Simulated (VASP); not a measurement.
# EuZnSi (P6_3/mmc) in VASP: notebook

The runs below take EuZnSi through single point, with r2SCAN+U.

Program: VASP 6.6.1. These are calculated values, not measurements. Logs are shortened: lines on timing, memory, paths and dates and some standing lists are left out, and cuts for length are marked.

**1. The cell of the first run**

Symmetry: P6_3/mmc, No. 194, hexagonal system. The conventional cell has a = 4.302 Å, b = 4.302 Å, c = 8.616 Å, α = 90.00°, β = 90.00°, γ = 120.00°. Within 3.3 Å of Zn (site symmetry -6m2) lie 3 Si at 2.48 Å and 6 Eu at 3.29 Å. Si (site symmetry -6m2) has 3 Zn at 2.48 Å and 6 Eu at 3.29 Å within 3.3 Å. Eu (site symmetry -3m) has 6 Zn at 3.29 Å and 6 Si at 3.29 Å and 8 Eu at 4.30 to 4.31 Å within 4.4 Å.

**2. Single point, r2SCAN+U, collinear spin**

Input file POSCAR:

```
EuZnSi
1.0
    4.3019994400      0.0000000000      0.0000000000
   -2.1509997200      3.7256408000      0.0000000000
    0.0000000000      0.0000000000      8.6160000000
Zn Si Eu
2 2 2
Direct
    0.3333333300      0.6666666700      0.2500000000
    0.6666666700      0.3333333300      0.7500000000
    0.3333333300      0.6666666700      0.7500000000
    0.6666666700      0.3333333300      0.2500000000
    0.0000000000      0.0000000000      0.0000000000
    0.0000000000      0.0000000000      0.5000000000
```

Input file INCAR.step1:

```
SYSTEM = EuZnSi
  ALGO = Normal
  EDIFF = 1E-4
  ENCUT = 520
  GGA = PE
  ISMEAR = -1
  ISPIN = 2
  LASPH = .TRUE.
  LCHARG = .FALSE.
  LDAU = .TRUE.
  LDAUJ = 0 0 0
  LDAUL = -1 -1 3
  LDAUTYPE = 2
  LDAUU = 0 0 2.7
  LMAXMIX = 6
  LREAL = .FALSE.
  LWAVE = .TRUE.
  MAGMOM = 0 0 -0.06 -0.06 7.6 7.6
  NBANDS = 46
  NELM = 150
  PREC = Accurate
  SIGMA = 0.1
```

Input file INCAR.step2:

```
SYSTEM = EuZnSi
  ALGO = Normal
  EDIFF = 1E-7
  ENCUT = 520
  ISIF = 2
  ISMEAR = -1
  ISPIN = 2
  ISTART = 1
  LASPH = .TRUE.
  LCHARG = .FALSE.
  LDAU = .TRUE.
  LDAUJ = 0 0 0
  LDAUL = -1 -1 3
  LDAUPRINT = 1
  LDAUTYPE = 2
  LDAUU = 0 0 2.7
  LMAXMIX = 6
  LMIXTAU = .TRUE.
  LORBIT = 11
  LREAL = .FALSE.
  LWAVE = .FALSE.
  MAGMOM = 0 0 -0.06 -0.06 7.6 7.6
  METAGGA = R2SCAN
  NBANDS = 46
  NELM = 150
  PREC = Accurate
  SIGMA = 0.1
```

Input file KPOINTS:

```
k-points
0
G
  6 6 3
  0 0 0
```

Potentials or basis: VASP PAW PBE potentials, release 64 (Zn, Si, Eu).

Run with:

```
> cat potpaw_PBE.64/Zn/POTCAR potpaw_PBE.64/Si/POTCAR potpaw_PBE.64/Eu/POTCAR > POTCAR
> cp INCAR.step1 INCAR
> mpirun -np 1 vasp_std > vasp.out
> cp INCAR.step2 INCAR
> mpirun -np 1 vasp_std > vasp.out
```

OUTCAR:

```text
SYSTEM = EuZnSi
   EDIFF = 1E-7
   ENCUT = 520
   ISIF = 2
   ISMEAR = -1
   ISPIN = 2
   ISTART = 1
   LASPH = .TRUE.
   LORBIT = 11
   LREAL = .FALSE.
   METAGGA = R2SCAN
   NELM = 150
   PREC = Accurate

 ion  position               nearest neighbor table
   1  0.333  0.667  0.250-   4 2.48   4 2.48   4 2.48   6 3.29   5 3.29   6 3.29   5 3.29   6 3.29
                             5 3.29
   2  0.667  0.333  0.750-   3 2.48   3 2.48   3 2.48   6 3.29   5 3.29   5 3.29   6 3.29   5 3.29
                             6 3.29
   3  0.333  0.667  0.750-   2 2.48   2 2.48   2 2.48   6 3.29   5 3.29   6 3.29   5 3.29   6 3.29
                             5 3.29
   4  0.667  0.333  0.250-   1 2.48   1 2.48   1 2.48   6 3.29   5 3.29   5 3.29   6 3.29   5 3.29
                             6 3.29
   5  0.000  0.000  0.000-   1 3.29   2 3.29   3 3.29   4 3.29   1 3.29   3 3.29   2 3.29   4 3.29
                             2 3.29   4 3.29   1 3.29   3 3.29
   6  0.000  0.000  0.500-   1 3.29   2 3.29   3 3.29   4 3.29   1 3.29   3 3.29   2 3.29   4 3.29
                             2 3.29   4 3.29   1 3.29   3 3.29

  LATTYP: Found a hexagonal cell.
 ALAT       =     4.3019994400
 C/A-ratio  =     2.0027896610

  Lattice vectors:

 A1 = (   4.3019994400,   0.0000000000,   0.0000000000)
 A2 = (  -2.1509997200,   3.7256408000,   0.0000000000)
 A3 = (   0.0000000000,   0.0000000000,   8.6160000000)

Analysis of symmetry for initial positions (statically):
=====================================================================
 Subroutine PRICEL returns:
 Original cell was already a primitive cell.

 Routine SETGRP: Setting up the symmetry group for a
 hexagonal supercell.

 Subroutine GETGRP returns: Found 24 space group operations
 (whereof 12 operations were pure point group operations)
 out of a pool of 24 trial point group operations.

The static configuration has the point symmetry D_3d.
 The point group associated with its full space group is D_6h.

Analysis of symmetry for dynamics (positions and initial velocities):
=====================================================================
 Subroutine PRICEL returns:
 Original cell was already a primitive cell.

 Routine SETGRP: Setting up the symmetry group for a
 hexagonal supercell.

 Subroutine GETGRP returns: Found 24 space group operations
 (whereof 12 operations were pure point group operations)
 out of a pool of 24 trial point group operations.

The dynamic configuration has the point symmetry D_3d.
 The point group associated with its full space group is D_6h.

Analysis of structural, dynamic, and magnetic symmetry:
=====================================================================
 Subroutine PRICEL returns:
 Original cell was already a primitive cell.

 Routine SETGRP: Setting up the symmetry group for a
 hexagonal supercell.

 Subroutine GETGRP returns: Found 24 space group operations
 (whereof 12 operations were pure point group operations)
[... 202 lines left out ...]
  0.0004 -0.0000 -0.0000  0.0009  0.0000 -0.0000 -0.0000
 -0.0000 -0.0000  0.0000  0.0000  0.0010  0.0000 -0.0000
 -0.0000 -0.0000 -0.0000 -0.0000  0.0000  0.0015 -0.0000
 -0.0000  0.0000  0.0000 -0.0000 -0.0000 -0.0000  0.0005

 occupancies and eigenvectors

  o =  0.0003  v =  0.0000  0.0000  0.0000  0.0000  0.0000  0.0000  0.0000  0.8414 -0.0000  0.0000 -0.5404  0.0000 -0.0000  0.0000      0.0000  0.0000  0.0000  0.0000  0.0000  0.0000  0.0000  0.0000  0.0000  0.0000  0.0000  0.0000  0.0000  0.0000
  o =  0.0005  v =  0.0000  0.0000  0.0000  0.0000  0.0000  0.0000  0.0000 -0.0000  0.0000 -0.0000  0.0000  0.0000 -0.0000  1.0000      0.0000  0.0000  0.0000  0.0000  0.0000  0.0000  0.0000  0.0000  0.0000  0.0000  0.0000  0.0000  0.0000  0.0000
  o =  0.0010  v =  0.0000  0.0000  0.0000  0.0000  0.0000  0.0000  0.0000 -0.0000  0.0000 -0.9972 -0.0000  0.0000 -0.0742 -0.0000      0.0000  0.0000  0.0000  0.0000  0.0000  0.0000  0.0000  0.0000  0.0000  0.0000  0.0000  0.0000  0.0000  0.0000
  o =  0.0010  v =  0.0000  0.0000  0.0000  0.0000  0.0000  0.0000  0.0000 -0.0000 -0.0742 -0.0000 -0.0000 -0.9972 -0.0000  0.0000      0.0000  0.0000  0.0000  0.0000  0.0000  0.0000  0.0000  0.0000  0.0000  0.0000  0.0000  0.0000  0.0000  0.0000
  o =  0.0012  v =  0.0000  0.0000  0.0000  0.0000  0.0000  0.0000  0.0000 -0.5404  0.0000  0.0000 -0.8414  0.0000 -0.0000  0.0000      0.0000  0.0000  0.0000  0.0000  0.0000  0.0000  0.0000  0.0000  0.0000  0.0000  0.0000  0.0000  0.0000  0.0000
  o =  0.0015  v =  0.0000  0.0000  0.0000  0.0000  0.0000  0.0000  0.0000 -0.0000  0.0000 -0.0742 -0.0000 -0.0000  0.9972  0.0000      0.0000  0.0000  0.0000  0.0000  0.0000  0.0000  0.0000  0.0000  0.0000  0.0000  0.0000  0.0000  0.0000  0.0000
  o =  0.0015  v =  0.0000  0.0000  0.0000  0.0000  0.0000  0.0000  0.0000 -0.0000 -0.9972 -0.0000 -0.0000  0.0742  0.0000 -0.0000      0.0000  0.0000  0.0000  0.0000  0.0000  0.0000  0.0000  0.0000  0.0000  0.0000  0.0000  0.0000  0.0000  0.0000
  o =  0.9484  v =  0.0000  0.0000  0.3798 -0.0000 -0.0000 -0.9251 -0.0000  0.0000  0.0000  0.0000  0.0000  0.0000  0.0000  0.0000      0.0000  0.0000  0.0000  0.0000  0.0000  0.0000  0.0000  0.0000  0.0000  0.0000  0.0000  0.0000  0.0000  0.0000
  o =  0.9484  v = -0.0000  0.9251 -0.0000  0.0000 -0.3798  0.0000 -0.0000  0.0000  0.0000  0.0000  0.0000  0.0000  0.0000  0.0000      0.0000  0.0000  0.0000  0.0000  0.0000  0.0000  0.0000  0.0000  0.0000  0.0000  0.0000  0.0000  0.0000  0.0000
  o =  0.9510  v =  0.9181  0.0000 -0.0000 -0.3963 -0.0000  0.0000 -0.0000  0.0000  0.0000  0.0000  0.0000  0.0000  0.0000  0.0000      0.0000  0.0000  0.0000  0.0000  0.0000  0.0000  0.0000  0.0000  0.0000  0.0000  0.0000  0.0000  0.0000  0.0000
  o =  0.9572  v = -0.3963  0.0000 -0.0000 -0.9181 -0.0000  0.0000  0.0000  0.0000  0.0000  0.0000  0.0000  0.0000  0.0000  0.0000      0.0000  0.0000  0.0000  0.0000  0.0000  0.0000  0.0000  0.0000  0.0000  0.0000  0.0000  0.0000  0.0000  0.0000
  o =  0.9687  v =  0.0000 -0.0000 -0.9251  0.0000 -0.0000 -0.3798 -0.0000  0.0000  0.0000  0.0000  0.0000  0.0000  0.0000  0.0000      0.0000  0.0000  0.0000  0.0000  0.0000  0.0000  0.0000  0.0000  0.0000  0.0000  0.0000  0.0000  0.0000  0.0000
  o =  0.9687  v =  0.0000  0.3798 -0.0000 -0.0000  0.9251 -0.0000  0.0000  0.0000  0.0000  0.0000  0.0000  0.0000  0.0000  0.0000      0.0000  0.0000  0.0000  0.0000  0.0000  0.0000  0.0000  0.0000  0.0000  0.0000  0.0000  0.0000  0.0000  0.0000
  o =  0.9732  v = -0.0000  0.0000  0.0000 -0.0000  0.0000  0.0000 -1.0000  0.0000  0.0000  0.0000  0.0000  0.0000  0.0000  0.0000      0.0000  0.0000  0.0000  0.0000  0.0000  0.0000  0.0000  0.0000  0.0000  0.0000  0.0000  0.0000  0.0000  0.0000

 number of electron      66.0000004 magnetization      14.0844682

 Free energy of the ion-electron system (eV)
  ---------------------------------------------------
  ext. energy  EPLUGINS =         0.00000000
  ---------------------------------------------------
  free energy    TOTEN  =      -117.36694925 eV

  energy without entropy =     -117.27075305  energy(sigma->0) =     -117.31885115

 E-fermi :   3.4390     XC(G=0): -10.6408

 val. band max:        3.4129773066   @ k =   0.5000   0.0000   0.3333
 cond. band min:       3.5146821468   @ k =   0.0000   0.0000   0.3333
 fundamental gap:      0.1017048402
 Fermi energy:         3.4389547156

 spin component 1

 k-point     1 :       0.0000    0.0000    0.0000
  band No.  band energies     occupation
      1     -38.6443      1.00000
      2     -38.6411      1.00000
      3     -17.0014      1.00000
      4     -16.8679      1.00000
      5     -16.8162      1.00000
      6     -16.8161      1.00000
[... 661 lines left out ...]
     44       7.0824      0.00000
     45       7.1414      0.00000
 Fermi energy:         3.4389547156

 spin component 2

 k-point     1 :       0.0000    0.0000    0.0000
  band No.  band energies     occupation
      1     -34.9598      1.00000
      2     -34.9546      1.00000
      3     -14.5131      1.00000
      4     -14.2986      1.00000
      5     -14.2287      1.00000
      6     -14.2287      1.00000
[... 661 lines left out ...]
     44      11.7380      0.00000
     45      11.7478      0.00000
 [bands above 45 left out]

------------------------ aborting loop because EDIFF is reached ----------------------------------------

  FORCE on cell =-STRESS in cart. coord.  units (eV):
  Direction    XX          YY          ZZ          XY          YZ          ZX
  --------------------------------------------------------------------------------------
  -------------------------------------------------------------------------------------
  Total       -2.1596187     -2.1596187     -0.1945003      0.0000000     -0.0000000      0.0000000
  in kB      -25.0559361    -25.0559361     -2.2565958      0.0000000     -0.0000000      0.0000000
  external PRESSURE =     -17.4561560 kB  Pullay stress =       0.0000000 kB

 VOLUME and BASIS-vectors are now :
 -----------------------------------------------------------------------------
  energy-cutoff  :      520.00
  volume of cell :      138.09
      direct lattice vectors                 reciprocal lattice vectors
     4.301999440  0.000000000  0.000000000     0.232450054  0.134205101  0.000000000
    -2.150999720  3.725640800  0.000000000     0.000000000  0.268410202  0.000000000
     0.000000000  0.000000000  8.616000000     0.000000000  0.000000000  0.116063138

 POSITION                                       TOTAL-FORCE (eV/Angst)
 -----------------------------------------------------------------------------------
     -0.00000      2.48376      2.15400        -0.000000      0.000000      0.000000
      2.15100      1.24188      6.46200         0.000000     -0.000000      0.000000
     -0.00000      2.48376      6.46200         0.000000     -0.000000      0.000000
      2.15100      1.24188      2.15400        -0.000000     -0.000000      0.000000
      0.00000      0.00000      0.00000         0.000000     -0.000000      0.000000
      0.00000      0.00000      4.30800         0.000000     -0.000000      0.000000
 -----------------------------------------------------------------------------------
    total drift:                               -0.000014      0.000008      0.000000

  FREE ENERGIE OF THE ION-ELECTRON SYSTEM (eV)
  ---------------------------------------------------
  free  energy   TOTEN  =      -117.3669492513 eV

  energy  without entropy=     -117.2707530475  energy(sigma->0) =     -117.31885115

 total charge

# of ion       s       p       d       f       tot
--------------------------------------------------
    1        0.631   0.516   9.707   0.000  10.854
    2        0.631   0.516   9.707   0.000  10.854
    3        0.747   0.922   0.000   0.000   1.670
    4        0.747   0.922   0.000   0.000   1.670
    5        2.042   5.808   0.278   6.715  14.844
    6        2.042   5.808   0.278   6.715  14.844
--------------------------------------------------
tot          6.841  14.493  19.971  13.431  54.736

 magnetization (x)

# of ion       s       p       d       f       tot
--------------------------------------------------
    1       -0.004   0.020  -0.003   0.000   0.013
    2       -0.004   0.020  -0.003   0.000   0.013
    3       -0.011  -0.044   0.000   0.000  -0.054
    4       -0.011  -0.044   0.000   0.000  -0.054
    5       -0.023  -0.189   0.077   6.702   6.567
    6       -0.023  -0.189   0.077   6.702   6.567
--------------------------------------------------
tot         -0.076  -0.426   0.148  13.404  13.051
```

Wall time 10 min (1 thread of AMD EPYC 9R45 (Zen 5), shared host); peak memory 0.39 GiB.

What came out:

| Property | Result |
| --- | --- |
| Free energy | -117.3669 eV |
| Pressure | -1.7 GPa |
| Net moment | 14.08 μB per cell |
| Site moments | Zn +0.01; Si -0.05; Eu +6.57 μB |
| Valence electrons inside the program's atomic spheres | Zn 10.85; Si 1.67; Eu 14.84 |

Eigenvalues of the final occupation matrices:
```
    site  spin  trace                         eigenvalues
site 5 f     1   6.72  0.95 0.95 0.95 0.96 0.97 0.97 0.97
site 5 f     2   0.01  0.00 0.00 0.00 0.00 0.00 0.00 0.00
site 6 f     1   6.72  0.95 0.95 0.95 0.96 0.97 0.97 0.97
site 6 f     2   0.01  0.00 0.00 0.00 0.00 0.00 0.00 0.00
```

Caveat: the PAW data sets were made with another functional, which shifts forces and pressure a little; spin-orbit coupling is left out, which moves the levels of the heavy elements.

**3. Single point, r2SCAN+U, collinear spin, ferromagnetic start**

POSCAR is that of step 2.

Input file INCAR.step1:

```
SYSTEM = EuZnSi
PREC = Accurate
ENCUT = 520
ISMEAR = -1
SIGMA = 0.1
LREAL = .FALSE.
LASPH = .TRUE.
NELM = 150
ISPIN = 2
MAGMOM = 0 0 0 0 7 7
LMAXMIX = 6
LDAU = .TRUE.
LDAUTYPE = 2
LDAUL = -1 -1 3
LDAUU = 0 0 2.7
LDAUJ = 0 0 0
NBANDS = 46
GGA = PE
ALGO = Normal
EDIFF = 1E-4
LWAVE = .TRUE.
LCHARG = .FALSE.
```

Input file INCAR.step2:

```
SYSTEM = EuZnSi
PREC = Accurate
ENCUT = 520
EDIFF = 1E-6
ISMEAR = -1
SIGMA = 0.1
LREAL = .FALSE.
LASPH = .TRUE.
NELM = 150
ALGO = Normal
ISIF = 2
LWAVE = .FALSE.
LCHARG = .FALSE.
ISPIN = 2
MAGMOM = 0 0 0 0 7 7
LORBIT = 11
LMAXMIX = 6
LDAU = .TRUE.
LDAUTYPE = 2
LDAUL = -1 -1 3
LDAUU = 0 0 2.7
LDAUJ = 0 0 0
LDAUPRINT = 1
METAGGA = R2SCAN
LMIXTAU = .TRUE.
NBANDS = 46
ISTART = 1
```

Input file KPOINTS:

```
Automatic mesh
0
G
  6 6 3
  0 0 0
```

Potentials or basis: VASP PAW PBE potentials, release 64 (Zn, Si, Eu).

Run with:

```
> cat potpaw_PBE.64/Zn/POTCAR potpaw_PBE.64/Si/POTCAR potpaw_PBE.64/Eu/POTCAR > POTCAR
> cp INCAR.step1 INCAR
> mpirun -np 1 vasp_std > vasp.out
> cp INCAR.step2 INCAR
> mpirun -np 1 vasp_std > vasp.out
```

It took 9.1 min on 1 thread of AMD EPYC 9R45 (Zen 5), shared host; peak memory 0.38 GiB.

The run converged. Its results:

```yaml
Free_energy: -117.3669 eV
Pressure: -1.8 GPa
Net_moment: 14.08 μB per cell
Site_moments: Zn +0.01; Si -0.05; Eu +6.57 μB
Valence_electrons_inside_the_program's_atomic_spheres: Zn 10.85; Si 1.67; Eu 14.84
```

Stress tensor (GPa, compression positive):
```
-2.52  0.00  0.00
 0.00 -2.52  0.00
 0.00  0.00 -0.25
```

Levels at points of the mesh, in eV from the Fermi level:
Spin up:
| k point | band 38 | band 39 | band 40 | band 41 | band 42 | band 43 |
| --- | --- | --- | --- | --- | --- | --- |
| (0.00, 0.00, 0.00) | 0.15 | 0.40 | 0.85 | 0.85 | 1.42 | 1.42 |
| (0.50, 0.00, 0.00) | -0.49 | -0.46 | -0.26 | -0.25 | -0.19 | 2.57 |
Spin down:
```
           k point  band 22  band 23  band 24  band 25  band 26  band 27  band 28  band 29  band 30  band 31
(0.00, 0.00, 0.00)    -0.50    -0.50    -0.34     0.37     0.37     1.06     1.54     2.00     2.00     2.36
(0.50, 0.00, 0.00)    -4.51    -1.85    -1.30    -1.18    -0.86     0.30     0.31     2.65     3.37     4.38
```

Eigenvalues of the final occupation matrices:
```tsv
site	spin	trace	eigenvalues
site 5 f	1	6.72	0.95 0.95 0.95 0.96 0.97 0.97 0.97
site 5 f	2	0.01	0.00 0.00 0.00 0.00 0.00 0.00 0.00
site 6 f	1	6.72	0.95 0.95 0.95 0.96 0.97 0.97 0.97
site 6 f	2	0.01	0.00 0.00 0.00 0.00 0.00 0.00 0.00
```

Caveat: the PAW data sets were made with another functional, which shifts forces and pressure a little; spin-orbit coupling is left out, which moves the levels of the heavy elements. The state reached can hang on the start; a lower one may exist.
